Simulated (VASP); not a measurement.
# Lattice of TiAl2 across functionals and dispersion corrections, part 3 of 3

How close do the usual functionals, with and without dispersion, come to the cell of TiAl2? The start is a cell from a database of measured crystal structures.

VASP 6.6.1, plane waves and PAW; the level of theory is named at each step.

Still holding for the runs below: The k-mesh is coarse for a metal.

So far. Step 3 (Relaxation with PBEsol): It ends at 15.57 Å³/atom, -3.2 % from the start, with 0.06 GPa left. The conventional cell has a = 3.908, b = 12.047 and c = 3.970 Å. Step 4 (Relaxation with r2SCAN): It ends at 15.72 Å³/atom, -2.3 % from the start, with -0.01 GPa left. The conventional cell has a = 3.920, b = 12.062 and c = 3.990 Å.

## 5. Relaxation with r2SCAN + rVV10

This step: r2SCAN with rVV10; plane waves and PAW (Ti_sv, Al) (VASP 6.6.1).

LUSE_VDW switches on a nonlocal correlation term for dispersion.

INCAR

```
SYSTEM = TiAl2
PREC = Accurate
ENCUT = 520
EDIFF = 1E-06
NELM = 100
ISMEAR = -1
SIGMA = 0.05
LREAL = .FALSE.
ALGO = Normal
METAGGA = R2SCAN
LUSE_VDW = .TRUE.
IVDW_NL = 2
BPARAM = 11.95
CPARAM = 0.0093
LASPH = .TRUE.
NBANDS = 24
LORBIT = 11
LWAVE = .FALSE.
LCHARG = .FALSE.
KPAR = 4
IBRION = 2
NSW = 60
ISIF = 3
EDIFFG = -0.01
```

POSCAR

```
TiAl2
1.0
    1.9795500000     -6.0472000000      0.0000000000
    1.9795500000      6.0472000000      0.0000000000
    0.0000000000      0.0000000000      4.0315000000
Ti Al
2 4
Direct
    0.6490000000      0.3510000000      0.0000000000
    0.3510000000      0.6490000000      0.0000000000
    0.0000000000      0.0000000000      0.0000000000
    0.8240000000      0.1760000000      0.5000000000
    0.1760000000      0.8240000000      0.5000000000
    0.5000000000      0.5000000000      0.5000000000
```

KPOINTS

```
Automatic mesh
0
Gamma
5 5 5
0 0 0
```

Potentials, in the order of the species: Ti_sv and Al (PBE family, release 64).

Launch:

```
$ mpirun -np 4 vasp_std
```

Output:

```text
[banner, memory and clock lines left out]
running    4 mpi-ranks, on    1 nodes
[...]
|                                                                             |
|               ----> ADVICE to this user running VASP <----                  |
|                                                                             |
|     You have switched on vdW-DFT.                                           |
|     This routine was written and supplied by Jiri Klimes. We recommend      |
|     that you carefully read and cite the following publications:            |
|       J. Klimes, D.R. Bowler, A. Michelides                                 |
|          J. Phys.: Cond Matt. 22 022201 (2010)                              |
|       J. Klimes, D.R. Bowler, A. Michelides                                 |
|          Phys. Rev. B. 83, 195131 (2011)                                    |
|     and references therein.                                                 |
|                                                                             |

[...]
Total rVV10 correction in eV:      0.8284204    44.7188294
Total rVV10 correction in eV:      0.8284204    44.7188294
Total rVV10 correction in eV:      0.8284204    44.7188294
Total rVV10 correction in eV:      0.8284242    44.7188294
Total rVV10 correction in eV:      0.8284242    44.7188294
Total rVV10 correction in eV:      0.8284242    44.7188294
Total rVV10 correction in eV:      0.8284242    44.7188294
   1 F= -.54739983E+02 E0= -.54729844E+02  d E =-.547400E+02
[... from here on, the cycles between the ionic steps are left out ...]
   2 F= -.54839007E+02 E0= -.54828414E+02  d E =-.990236E-01
   3 F= -.54841766E+02 E0= -.54830964E+02  d E =-.101783E+00
   4 F= -.54863312E+02 E0= -.54852142E+02  d E =-.215453E-01
   5 F= -.54863465E+02 E0= -.54852309E+02  d E =-.216990E-01
   6 F= -.54867441E+02 E0= -.54856407E+02  d E =-.397581E-02
   7 F= -.54868041E+02 E0= -.54857044E+02  d E =-.457599E-02
   8 F= -.54868043E+02 E0= -.54857049E+02  d E =-.457768E-02
   9 F= -.54868035E+02 E0= -.54857041E+02  d E =-.456992E-02
  10 F= -.54868215E+02 E0= -.54857138E+02  d E =-.179708E-03
 trial-energy change:   -0.000180  1 .order   -0.000184   -0.000311   -0.000057
 step:   1.4505(harm=  1.4103)  dis= 0.00269  next Energy=   -54.868222 (dE=-0.187E-03)
 reached required accuracy - stopping structural energy minimisation
```

The job ended after 21 min (4 MPI ranks of AMD EPYC 7R43, shared host; peak memory 2.1 GiB; 86 min of CPU time).

Parts of OUTCAR (step 5):

```text
  Total       -0.0303229      0.0379983     -0.0377181     -0.0000000      0.0000000      0.0000000
  in kB       -0.5172688      0.6482010     -0.6434210     -0.0000000      0.0000000      0.0000000
  external PRESSURE =      -0.1708296 kB  Pullay stress =       0.0000000 kB

 POSITION                                       TOTAL-FORCE (eV/Angst)
 -----------------------------------------------------------------------------------
      1.95702     -1.88796      0.00000         0.000000      0.008904     -0.000000
      1.95702      1.88796      3.98544         0.000000     -0.008904      0.000000
      0.00000     -0.00000      0.00000         0.000000     -0.000000     -0.000000
      1.95702     -3.94152      1.99272         0.000000     -0.001948      0.000000
      1.95702      3.94152      1.99272         0.000000      0.001948     -0.000000
      1.95702      0.00000      1.99272        -0.000000     -0.000000     -0.000000
 -----------------------------------------------------------------------------------
    total drift:                               -0.000000     -0.000000     -0.000000

  FREE ENERGIE OF THE ION-ELECTRON SYSTEM (eV)
  ---------------------------------------------------
  free  energy   TOTEN  =       -54.8682151199 eV

  energy  without entropy=      -54.8460607935  energy(sigma->0) =      -54.85713796

[... 2 parts as in an earlier step ...]

[... 2 further parts left out ...]
[key lines of the parts left out:]
E-fermi :   8.6926
```

Step by step:

| step | energy less that of the first step (eV) | largest force (eV/Å) | pressure (GPa) | volume (Å³) |
| --- | --- | --- | --- | --- |
| 1 | 0.0000 | 1.0211 | -2.31 | 96.52 |
| 2 | -0.0990 | 0.4735 | 1.10 | 93.31 |
| 3 | -0.1018 | 0.3547 | 1.87 | 92.68 |
| 4 | -0.1233 | 0.1158 | -0.45 | 94.30 |
| 5 | -0.1235 | 0.1239 | -0.29 | 94.17 |
| 6 | -0.1275 | 0.0635 | -0.08 | 93.98 |
| 7 | -0.1281 | 0.0303 | 0.04 | 93.87 |
| 8 | -0.1281 | 0.0283 | 0.03 | 93.87 |
| 9 | -0.1281 | 0.0245 | 0.06 | 93.86 |
| 10 | -0.1282 | 0.0089 | -0.02 | 93.92 |

| conventional cell, symmetrised | before | after | change |
| --- | --- | --- | --- |
| a (Å) | 3.959 | 3.914 | -1.1 % |
| b (Å) | 12.094 | 12.042 | -0.4 % |
| c (Å) | 4.032 | 3.985 | -1.1 % |
| volume (Å³/atom) | 16.09 | 15.65 | -2.7 % |

The atoms that moved most (Å, as changes of fractional coordinates times the final cell):

| atom | dx | dy | dz | length |
| --- | --- | --- | --- | --- |
| Ti1 | 0.000 | -0.094 | 0.000 | 0.094 |
| Ti2 | 0.000 | 0.094 | 0.000 | 0.094 |
| Al4 | 0.000 | -0.040 | 0.000 | 0.040 |
| Al5 | 0.000 | 0.040 | 0.000 | 0.040 |

The relaxed structure:

```xyz
6
Lattice="1.9570 -6.0209 0.0000 1.9570 6.0209 0.0000 0.0000 0.0000 3.9854" Properties=species:S:1:pos:R:3 pbc="T T T"
Ti    1.9570   -1.8880    0.0000
Ti    1.9570    1.8880    0.0000
Al    0.0000    0.0000    0.0000
Al    1.9570   -3.9415    1.9927
Al    1.9570    3.9415    1.9927
Al    1.9570    0.0000    1.9927
```

It ends at 15.65 Å³/atom, -2.7 % from the start, with -0.02 GPa left. The conventional cell has a = 3.914, b = 12.042 and c = 3.985 Å. Against plain r2SCAN, the dispersion term moves a by -0.2 %, b by -0.2 % and c by -0.1 %.

## 6. The cells as a table

This step: relaxed cells at several levels; plane waves and PAW (VASP 6.6.1).

This step runs nothing: it gathers the runs above.

Lengths are those of the conventional cell; cost is the wall time of each run, as given at its step, times its ranks, without the set-up around it. Results by level, by row:

| level | volume (Å³/atom) | change from the start (%) | a (Å) | b (Å) | c (Å) | cost (core minutes) |
| --- | --- | --- | --- | --- | --- | --- |
| LDA | 15.2 | -5.5 | 3.877 | 11.96 | 3.933 | 10.3 |
| PBEsol | 15.57 | -3.2 | 3.908 | 12.05 | 3.97 | 9.33 |
| r2SCAN | 15.72 | -2.3 | 3.92 | 12.06 | 3.99 | 43.5 |
| r2SCAN + rVV10 | 15.65 | -2.7 | 3.914 | 12.04 | 3.985 | 85.9 |

## 7. Summary of results

- volume, LDA: 15.20 Å³/atom
- volume, PBEsol: 15.57 Å³/atom
- volume, r2SCAN: 15.72 Å³/atom
- volume, r2SCAN + rVV10: 15.65 Å³/atom

In words: For TiAl2 the levels give volumes between 15.20 Å³/atom (LDA) and 15.72 Å³/atom (r2SCAN), a spread of 3.5 %, while the cost of the finished runs spans a factor of 9.2. Against the volume of the start, a cell from experiment, r2SCAN comes nearest (-2.3 %) and LDA lies farthest (-5.5 %); thermal expansion is in that cell alone. The costs hold the number of ionic steps as well as the price of the functional. Against the listed lengths the levels give a from -2.1 % to -1.0 %, b from -1.1 % to -0.3 % and c from -2.4 % to -1.0 %. Adding rVV10 to r2SCAN changes the volume by -0.4 % (a by -0.2 %, b by -0.2 % and c by -0.1 %). Within 0.02 Å all end in space group Cmmm; the runs can't lower the symmetry of the start. The k-sampling is coarse for a metal, so the Fermi level, pressures and the shape of the cell carry errors. Each is a single relaxation on the plane waves of the start cell, so larger changes of volume carry a basis-set error that was not tested here. Zero-point and thermal expansion are not included.

[Lines on the potential files, build, host, timing and source positions are cut from VASP's logs without a mark.]

[Logs are printed without paths, hosts, clocks, repeated set-up lines and the standing remarks that a program may print on its own settings, such as how far it seeks lower states.]

[Hosts, paths, dates, database ids (printed as entryN), source tags and the programs' standing remarks are cut or masked in the printed files.]

[A measured line is paired with the nearest computed mode of its activity, which favours agreement.]

[In band tables of VASP the shares of atoms and orbitals are scaled to a sum of 1 inside the atoms' spheres.]
